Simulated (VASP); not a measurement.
# Mo17HS36 (a cell with a defect) in VASP: a series of runs

Mo17HS36 (a cell with a defect) is run at these levels: PBE; tasks: single point.

Everything below comes from runs of VASP 6.6.1. Logs are shortened: lines on timing, memory, paths and dates and some standing lists are left out, and cuts for length are marked.

**1. The cell of the first run**

The cell holds a defect, 54 atoms: a = 9.367 Å, b = 9.367 Å, c = 12.083 Å, α = 90.00°, β = 90.00°, γ = 120.00°.

**2. Single point, PBE**

INCAR

```
SYSTEM = Mo17HS36
ALGO = Normal
EDIFF = 1E-6
ENCUT = 400
GGA = PE
GGA_COMPAT = .False.
ISIF = 2
ISMEAR = -1
LASPH = .True.
LCHARG = .False.
LREAL = Auto
LWAVE = .False.
NBANDS = 260
NELECT = 458.0
NELM = 120
PREC = Accurate
SIGMA = 0.01
```

KPOINTS

```
k-points
0
Gamma
  1 1 1
  0 0 0
```

POSCAR

```
Mo17HS36
1.0
    9.3669867963      0.0000000847      0.0000000000
   -4.6834934715      8.1120484801      0.0000000000
    0.0000000000      0.0000000000     12.0827026882
Mo S H
17 36 1
Direct
    0.2217917664      0.1114411112      0.2509568397
    0.1097903932      0.2188109820      0.7516266396
    0.2205123061      0.4439910381      0.2508976875
    0.1061332084      0.5511307749      0.7529962355
    0.2212553631      0.7776249234      0.2504679040
    0.1126327232      0.8869346497      0.7527121767
    0.5540189050      0.1110499239      0.2509164329
    0.4479749244      0.2213392541      0.7547873729
    0.5548936092      0.4446641937      0.2508425207
    0.5548545967      0.7783203131      0.2510902497
    0.4493032401      0.8892581009      0.7527593831
    0.8878182734      0.1108329595      0.2508344660
    0.7820706422      0.2228152182      0.7519616635
    0.8880467713      0.4451600187      0.2504745263
    0.7790630447      0.5502466791      0.7543632817
    0.8874863925      0.7774719997      0.2510297323
    0.7809935356      0.8932877271      0.7512592745
    0.2258562484      0.1109403017      0.6227345744
    0.1102536182      0.2213999010      0.3817712301
    0.2234075371      0.1112673355      0.8831242626
    0.1105106984      0.2220513354      0.1195575320
    0.2101124725      0.4366327934      0.6134530260
    0.1100326912      0.5555058076      0.3816342023
    0.2282701847      0.4443960749      0.8708953022
    0.1106282000      0.5548534666      0.1189371115
    0.2245425347      0.7751908120      0.6234113230
    0.1104150284      0.8885219901      0.3819957768
    0.2250038521      0.7746763829      0.8833462139
    0.1102974562      0.8886721822      0.1196709258
    0.5569821043      0.1116833635      0.6226389029
    0.4443996165      0.2228788183      0.3824297924
    0.5591466324      0.1100682991      0.8826862991
    0.4446615268      0.2229956649      0.1192062109
    0.5536800113      0.4471473572      0.6337910318
    0.4436055385      0.5553402414      0.3820153572
    0.5607643930      0.4388697285      0.8881458988
    0.4436130565      0.5554056417      0.1198733478
    0.5623057437      0.7865389513      0.6184432464
    0.4434805947      0.8884515547      0.3822208504
    0.5612531331      0.7777293459      0.8756921834
    0.4443676774      0.8885165417      0.1194047918
    0.8907462945      0.1123724571      0.6184958902
    0.7768506512      0.2221701082      0.3819257143
    0.8917562933      0.1127544379      0.8832391689
    0.7769213086      0.2220112186      0.1195039234
    0.8878898248      0.4439014300      0.6201038444
    0.7767033551      0.5547444122      0.3826850540
    0.8892847680      0.4414774783      0.8855876412
    0.7761956129      0.5550159778      0.1190648531
    0.8868797880      0.7742940691      0.6231403145
    0.7769086405      0.8883709667      0.3822398031
    0.8864370875      0.7757691026      0.8813710483
    0.7765227282      0.8884865673      0.1194516275
    0.3736957575      0.5628534673      0.6399138507
```

Potentials or basis: VASP PAW PBE potentials, release 64 (Mo_sv, S, H).

Command:

```
$ cat potpaw_PBE.64/Mo_sv/POTCAR potpaw_PBE.64/S/POTCAR potpaw_PBE.64/H/POTCAR > POTCAR
$ mpirun -np 1 vasp_gam > vasp.out
```

OUTCAR:

```text
SYSTEM = Mo17HS36
   EDIFF = 1E-6
   ENCUT = 400
   GGA = PE
   ISIF = 2
   ISMEAR = -1
   LASPH = .True.
   LREAL = Auto
   NELECT = 458.0
   NELM = 120
   PREC = Accurate

 ion  position               nearest neighbor table
   1  0.222  0.111  0.251-  19 2.39  21 2.40  27 2.40  29 2.40  31 2.41  33 2.41   7 3.11   9 3.12
                             3 3.12   5 3.12  12 3.13  16 3.13
   2  0.110  0.219  0.752-  24 2.33  44 2.38  18 2.39  20 2.40  42 2.40  22 2.43  17 3.06  13 3.09
                             6 3.12   4 3.13   8 3.16
   3  0.221  0.444  0.251-  23 2.40  25 2.40  21 2.40  19 2.40  37 2.40  35 2.41  12 3.12  14 3.12
                             1 3.12   5 3.12   9 3.13  10 3.13
   4  0.106  0.551  0.753-  24 2.34  48 2.38  46 2.39  26 2.40  28 2.40  22 2.45  13 3.06  15 3.06
                             6 3.12   2 3.13  11 3.19
   5  0.221  0.778  0.250-  29 2.40  23 2.40  27 2.40  41 2.40  39 2.40  25 2.41  14 3.12   7 3.12
                            10 3.12   3 3.12   1 3.12  16 3.13
   6  0.113  0.887  0.753-  26 2.39  18 2.40  52 2.40  20 2.41  50 2.41  28 2.41   4 3.12   2 3.12
                            17 3.14   8 3.14  15 3.14  11 3.14
   7  0.554  0.111  0.251-  31 2.40  33 2.40  43 2.40  39 2.40  41 2.40  45 2.41   1 3.11   5 3.12
                            10 3.12   9 3.12  12 3.13  14 3.13
   8  0.448  0.221  0.755-  34 2.34  32 2.38  30 2.39  36 2.39  20 2.39  18 2.41  15 3.09  11 3.12
                            13 3.12   6 3.14   2 3.16
   9  0.555  0.445  0.251-  37 2.40  35 2.40  49 2.40  33 2.40  31 2.40  47 2.40  16 3.12  14 3.12
[... 38 lines left out ...]
  39  0.443  0.888  0.382-  10 2.40   7 2.40   5 2.40
  40  0.561  0.778  0.876-  17 2.33  11 2.34
  41  0.444  0.889  0.119-  10 2.40   5 2.40   7 2.40
  42  0.891  0.112  0.618-  17 2.39   2 2.40  13 2.40
  43  0.777  0.222  0.382-  12 2.40   7 2.40  14 2.41
  44  0.892  0.113  0.883-   2 2.38  13 2.39  17 2.39
  45  0.777  0.222  0.120-  12 2.40  14 2.40   7 2.41
  46  0.888  0.444  0.620-  15 2.38   4 2.39  13 2.40
  47  0.777  0.555  0.383-  14 2.40   9 2.40  16 2.41
  48  0.889  0.441  0.886-   4 2.38  15 2.38  13 2.40
  49  0.776  0.555  0.119-  14 2.40   9 2.40  16 2.41
  50  0.887  0.774  0.623-  17 2.39   6 2.41  15 2.41
  51  0.777  0.888  0.382-  16 2.40  10 2.40  12 2.40
  52  0.886  0.776  0.881-  15 2.39  17 2.40   6 2.40
  53  0.777  0.888  0.119-  10 2.40  16 2.40  12 2.40
  54  0.374  0.563  0.640-  22 1.43

  LATTYP: Found a hexagonal cell.
 ALAT       =     9.3669867963
 C/A-ratio  =     1.2899241721

  Lattice vectors:

 A1 = (   9.3669867963,   0.0000000847,   0.0000000000)
 A2 = (  -4.6834934715,   8.1120484801,   0.0000000000)
 A3 = (   0.0000000000,   0.0000000000,  12.0827026882)

Analysis of symmetry for initial positions (statically):
=====================================================================
 Subroutine PRICEL returns:
 Original cell was already a primitive cell.

 Routine SETGRP: Setting up the symmetry group for a
 hexagonal supercell.

 Subroutine GETGRP returns: Found  1 space group operations
 (whereof  1 operations were pure point group operations)
 out of a pool of 24 trial point group operations.

The static configuration has the point symmetry C_1 .

Analysis of symmetry for dynamics (positions and initial velocities):
=====================================================================
 Subroutine PRICEL returns:
 Original cell was already a primitive cell.

 Routine SETGRP: Setting up the symmetry group for a
 hexagonal supercell.

 Subroutine GETGRP returns: Found  1 space group operations
 (whereof  1 operations were pure point group operations)
 out of a pool of 24 trial point group operations.

The dynamic configuration has the point symmetry C_1 .

 Subroutine INISYM returns: Found  1 space group operations
 (whereof  1 operations are pure point group operations),
 and found     1 'primitive' translations

----------------------------------------------------------------------------------------

[... 45 lines left out ...]
   TEBEG  =    0.0;   TEEND  =   0.0 temperature during run
   PSTRESS=    0.0 pullay stress
   NELECT =     458.0000    total number of electrons
   NUPDOWN=      -1.0000    fix difference up-down
   EMIN   =  10.00;   EMAX   =-10.00  energy-range for DOS
   EFERMI =   0.00;   METHOD = LEGACY
   ISMEAR =    -1;   SIGMA  =   0.01  broadening in eV -4-tet -1-fermi 0-gaus
   EFERMI_NEDOS =   21; number of points for ismear=-14 and -15
   IALGO  =     38    algorithm
   IMIX   =      4    mixing-type and parameters
     AMIX     =   0.40;   BMIX     =  1.00
     AMIX_MAG =   1.60;   BMIX_MAG =  1.00
  volume/ion in A,a.u.               =      17.00       114.74
  Fermi-wavevector in a.u.,A,eV,Ry     =   1.298370  2.453564 22.936221  1.685765
  Thomas-Fermi vector in A             =   2.429703
   LORBIT       =      0    0 simple, 1 ext, 2 COOP (PROOUT), +10 PAW based schemes
   GGA     = PE    functional components
   LHFCALC =     F    Hartree Fock is set to
   AEXX    =    0.0000 exact exchange contribution
   IVDW    =     0    specifies the selected vdW correction
   LEPSILON=     F    determine dielectric tensor
   LRPA    =     F    only Hartree local field effects (RPA)
 non-spin polarized calculation
  energy-cutoff  :      400.00
  volume of cell :      918.11
 maximum number of plane-waves:      8324
 NGX is ok and might be reduce to    64
   NGX = 31   NGY = 31   NGZ = 39

 number of electron     458.0000032 magnetization

 Free energy of the ion-electron system (eV)
  ---------------------------------------------------
  ext. energy  EPLUGINS =         0.00000000
  ---------------------------------------------------
  free energy    TOTEN  =      -351.92098491 eV

  energy without entropy =     -351.89748764  energy(sigma->0) =     -351.90923627

 E-fermi :   8.5184     XC(G=0): -11.0597

 val. band max:        8.5081490733   @ k =   0.0000   0.0000   0.0000
 cond. band min:       8.5285855945   @ k =   0.0000   0.0000   0.0000
 fundamental gap:      0.0204365211
 Fermi energy:         8.5184385686

 k-point     1 :       0.0000    0.0000    0.0000
  band No.  band energies     occupation
      1     -53.9039      2.00000
      2     -53.8793      2.00000
      3     -53.8756      2.00000
      4     -53.8705      2.00000
      5     -53.8626      2.00000
      6     -53.8567      2.00000
[... 233 lines left out ...]
    240       9.1451      0.00000
    241       9.1494      0.00000
 [bands above 241 left out]

------------------------ aborting loop because EDIFF is reached ----------------------------------------

  FORCE on cell =-STRESS in cart. coord.  units (eV):
  Direction    XX          YY          ZZ          XY          YZ          ZX
  --------------------------------------------------------------------------------------
  -------------------------------------------------------------------------------------
  Total       76.7988230     77.8958169     55.2071555     -1.4949954      0.2797350      1.6490514
  in kB      134.0203074    135.9346525     96.3410591     -2.6088908      0.4881607      2.8777313
  external PRESSURE =     122.0986730 kB  Pullay stress =       0.0000000 kB

 VOLUME and BASIS-vectors are now :
 -----------------------------------------------------------------------------
  energy-cutoff  :      400.00
  volume of cell :      918.11
      direct lattice vectors                 reciprocal lattice vectors
     9.366986796  0.000000085  0.000000000     0.106757917  0.061636713  0.000000000
    -4.683493472  8.112048480  0.000000000    -0.000000001  0.123273424  0.000000000
     0.000000000  0.000000000 12.082702688     0.000000000  0.000000000  0.082762940

 POSITION                                       TOTAL-FORCE (eV/Angst)
 -----------------------------------------------------------------------------------
      1.55559      0.90402      3.03224         0.078299     -0.140487     -0.011572
      0.00361      1.77501      9.08168         0.118450     -0.680807     -0.451592
     -0.01389      3.60168      3.03152         0.154356     -0.014323      0.014677
     -1.58707      4.47080      9.09823        -0.862111      0.080577     -0.232988
     -1.56951      6.30813      3.02633        -0.008190     -0.025631     -0.007947
     -3.09892      7.19486      9.09480        -0.094583     -0.104883     -0.068583
[... 46 lines left out ...]
      3.11246      7.20745      1.44330        -0.019111      0.009019      0.381777
      0.86428      4.56589      7.73189         0.079706     -0.271012     -0.100846
 -----------------------------------------------------------------------------------
    total drift:                               -0.001226     -0.000048     -0.001644

  FREE ENERGIE OF THE ION-ELECTRON SYSTEM (eV)
  ---------------------------------------------------
  free  energy   TOTEN  =      -351.9209849068 eV

  energy  without entropy=     -351.8974876360  energy(sigma->0) =     -351.90923627
```

Run time: 10 min. Hardware: 1 thread of AMD EPYC 7R13 (Zen 3), shared host; peak memory 0.67 GiB.

Results:

```yaml
Free_energy: -351.9210 eV
Largest_force: 1.133 eV/Å
```

Forces in eV/Å, atoms in the order of the input:
```
Mo   0.078 -0.140 -0.012
Mo   0.118 -0.681 -0.452
Mo   0.154 -0.014  0.015
Mo  -0.862  0.081 -0.233
Mo  -0.008 -0.026 -0.008
Mo  -0.095 -0.105 -0.069
Mo   0.178  0.016 -0.024
Mo  -0.250 -0.745  0.184
Mo   0.046 -0.100 -0.001
Mo   0.066 -0.106  0.006
Mo  -0.761  0.735 -0.404
Mo   0.053 -0.005 -0.037
Mo  -0.378 -0.041 -0.161
Mo   0.083 -0.101 -0.017
Mo   0.660 -0.059  0.136
Mo   0.215 -0.011 -0.008
Mo   0.455  0.562 -0.127
S    0.029 -0.029  0.594
S   -0.037  0.008 -0.422
S    0.098 -0.001 -0.534
S   -0.030  0.028  0.372
S    0.224  0.464  0.258
S   -0.045  0.041 -0.402
S    0.522  0.651  0.489
S   -0.062  0.054  0.437
S    0.117  0.042  0.441
S   -0.025  0.018 -0.324
S    0.130 -0.008 -0.562
S   -0.059  0.015  0.320
S    0.107  0.073  0.341
S   -0.058  0.002 -0.378
S    0.172 -0.058 -0.224
S   -0.102 -0.042  0.474
S   -0.089  0.219 -0.532
S   -0.042  0.014 -0.431
S   -0.087  0.152 -0.156
S   -0.069  0.034  0.413
S   -0.196 -0.268 -0.082
S   -0.053  0.033 -0.390
S   -0.029 -0.498  0.518
S   -0.079  0.020  0.420
S   -0.016 -0.117  0.599
S   -0.032  0.032 -0.424
S    0.045 -0.019 -0.265
S   -0.035  0.006  0.508
S   -0.055 -0.080  0.384
S   -0.051  0.059 -0.425
S    0.101 -0.026 -0.322
S    0.005  0.098  0.448
S   -0.025 -0.024  0.430
S   -0.033  0.040 -0.395
S   -0.053  0.069 -0.246
S   -0.019  0.009  0.382
H    0.080 -0.271 -0.101
```

Levels at points of the mesh, in eV from the Fermi level:
```
           k point  band 225  band 226  band 227  band 228  band 229  band 230  band 231  band 232  band 233  band 234
(0.00, 0.00, 0.00)     -1.11     -0.79     -0.37     -0.06     -0.01      0.01      0.22      0.22      0.57      0.58
```

Caveat: the k points lie up to 0.77 Å⁻¹ apart; the cell carries a net charge on a neutralising background, which shifts energy and pressure; the cell is charged against a uniform background, so pressure and absolute levels hang on convention.

**3. Single point, PBE**

INCAR

```
PREC = Accurate ; ENCUT = 400
EDIFF = 1E-6 ; ISMEAR = -1
SIGMA = 0.01 ; LREAL = Auto
LASPH = True ; NELM = 120
ALGO = Normal ; ISIF = 2
LWAVE = False ; LCHARG = False
GGA = PE ; NBANDS = 260
NELECT = 456.0 ; GGA_COMPAT = False
```

KPOINTS

```
regular mesh
0
Gamma
  1 1 1
```

POSCAR

```
Mo17HS36
1.0
    9.3669867963      0.0000000847      0.0000000000
   -4.6834934715      8.1120484801      0.0000000000
    0.0000000000      0.0000000000     12.0827026882
Mo S H
17 36 1
Direct
    0.2218743294      0.1108575490      0.2504168087
    0.1098172570      0.2110918342      0.7492974137
    0.2215046308      0.4443476730      0.2509461418
    0.1056170938      0.5450505017      0.7556214561
    0.2219464520      0.7776797039      0.2501289870
    0.1139432850      0.8837700724      0.7527261124
    0.5547697579      0.1111057489      0.2507546556
    0.4448569580      0.2224308516      0.7505447497
    0.5548229264      0.4445211357      0.2510780713
    0.5553561568      0.7781972714      0.2509602274
    0.4571097445      0.8928200599      0.7548964072
    0.8884113923      0.1108677519      0.2506130938
    0.7805216759      0.2230835396      0.7522815579
    0.8880149104      0.4445552343      0.2505381438
    0.7727447335      0.5518832166      0.7506734888
    0.8882608778      0.7774933533      0.2507776108
    0.7869944265      0.8958935055      0.7533138969
    0.2228935327      0.1035894800      0.6197443206
    0.1108944115      0.2209778503      0.3811206500
    0.2234829287      0.1084203130      0.8822080907
    0.1114684623      0.2223541247      0.1199110705
    0.2055123754      0.4309640795      0.6120851825
    0.1105688145      0.5556356471      0.3810731204
    0.2274225486      0.4447843064      0.8717897194
    0.1108278722      0.5545743025      0.1194063090
    0.2286399569      0.7706407573      0.6259333675
    0.1112679848      0.8879488406      0.3813091007
    0.2274880764      0.7727139654      0.8838358438
    0.1108088971      0.8881020440      0.1197135923
    0.5581424222      0.1117316101      0.6220030997
    0.4440903251      0.2218173613      0.3818012854
    0.5582356745      0.1167758521      0.8825803589
    0.4447207313      0.2226012167      0.1196985177
    0.5558897008      0.4422439365      0.6209441808
    0.4440775528      0.5554096537      0.3819116369
    0.5452372759      0.4506883271      0.8742993227
    0.4443041456      0.5554606774      0.1202428791
    0.5634042214      0.7877960554      0.6217288618
    0.4439965979      0.8885213081      0.3817453282
    0.5691108271      0.7932403917      0.8842254262
    0.4451027438      0.8886777557      0.1195772948
    0.8892244033      0.1109716971      0.6173618623
    0.7773540870      0.2218260966      0.3814625523
    0.8954168339      0.1157483810      0.8855353076
    0.7775283270      0.2219207652      0.1199663259
    0.8885597065      0.4440303240      0.6214529146
    0.7772360085      0.5549209868      0.3820786294
    0.8837063170      0.4433338778      0.8833668484
    0.7767202294      0.5549025654      0.1198112962
    0.8892654787      0.7767889556      0.6222452121
    0.7777650954      0.8883671505      0.3816329297
    0.8878650054      0.7756078818      0.8823034304
    0.7776431431      0.8883614665      0.1198116813
    0.3682851254      0.5493500768      0.6401876547
```

Potentials or basis: VASP PAW PBE potentials, release 64 (Mo_sv, S, H).

Command:

```
$ cat potpaw_PBE.64/Mo_sv/POTCAR potpaw_PBE.64/S/POTCAR potpaw_PBE.64/H/POTCAR > POTCAR
$ mpirun -np 1 vasp_gam > vasp.out
```

Run time: 6.8 min. Hardware: 1 thread of AMD EPYC 7R13 (Zen 3), shared host; peak memory 0.67 GiB.

It converged, with:

```
Free energy   : -368.6764 eV
Largest force : 0.967 eV/Å
```

Forces in eV/Å, atoms in the order of the input:
```
Mo   0.138 -0.027 -0.009
Mo   0.026  0.580  0.011
Mo   0.129 -0.039 -0.010
Mo  -0.536  0.634 -0.102
Mo   0.129 -0.123 -0.026
Mo  -0.078 -0.232 -0.043
Mo   0.172 -0.060 -0.044
Mo  -0.273 -0.450  0.022
Mo   0.109 -0.070 -0.002
Mo   0.099 -0.084 -0.003
Mo  -0.745  0.369 -0.172
Mo   0.026 -0.054 -0.023
Mo  -0.085 -0.040 -0.088
Mo   0.119 -0.067 -0.019
Mo   0.260  0.008 -0.002
Mo   0.137 -0.111 -0.009
Mo  -0.649 -0.104 -0.099
S    0.062 -0.062  0.606
S   -0.062  0.028 -0.413
S    0.161 -0.069 -0.606
S   -0.059  0.060  0.380
S    0.466  0.420  0.319
S   -0.065  0.040 -0.382
S    0.579  0.083 -0.023
S   -0.063  0.015  0.378
S    0.154 -0.048  0.502
S   -0.074  0.018 -0.357
S    0.138 -0.120 -0.561
S   -0.060  0.010  0.359
S    0.129 -0.066  0.433
S   -0.048  0.062 -0.388
S    0.047  0.042 -0.348
S   -0.066  0.022  0.415
S    0.005  0.070  0.046
S   -0.052  0.043 -0.418
S   -0.065  0.059 -0.013
S   -0.075  0.013  0.385
S    0.089 -0.193  0.235
S   -0.033  0.032 -0.383
S    0.078 -0.377 -0.102
S   -0.057  0.046  0.414
S    0.071 -0.093  0.960
S   -0.040  0.054 -0.394
S    0.105  0.043 -0.880
S   -0.046  0.032  0.415
S    0.077 -0.038  0.570
S   -0.053  0.026 -0.385
S   -0.074 -0.012 -0.488
S   -0.043  0.035  0.360
S    0.072 -0.037  0.531
S   -0.068  0.052 -0.365
S    0.136 -0.030 -0.453
S   -0.085  0.029  0.402
H   -0.158 -0.318 -0.131
```

Levels at points of the mesh, in eV from the Fermi level:
```
           k point  band 225  band 226  band 227  band 228  band 229  band 230  band 231  band 232
(0.00, 0.00, 0.00)     -0.89     -0.66     -0.22     -0.02      0.02      0.25      0.75      0.75
```

Caveat: the k points lie up to 0.77 Å⁻¹ apart; the cell carries a net charge on a neutralising background, which shifts energy and pressure; the cell is charged against a uniform background, so pressure and absolute levels hang on convention.
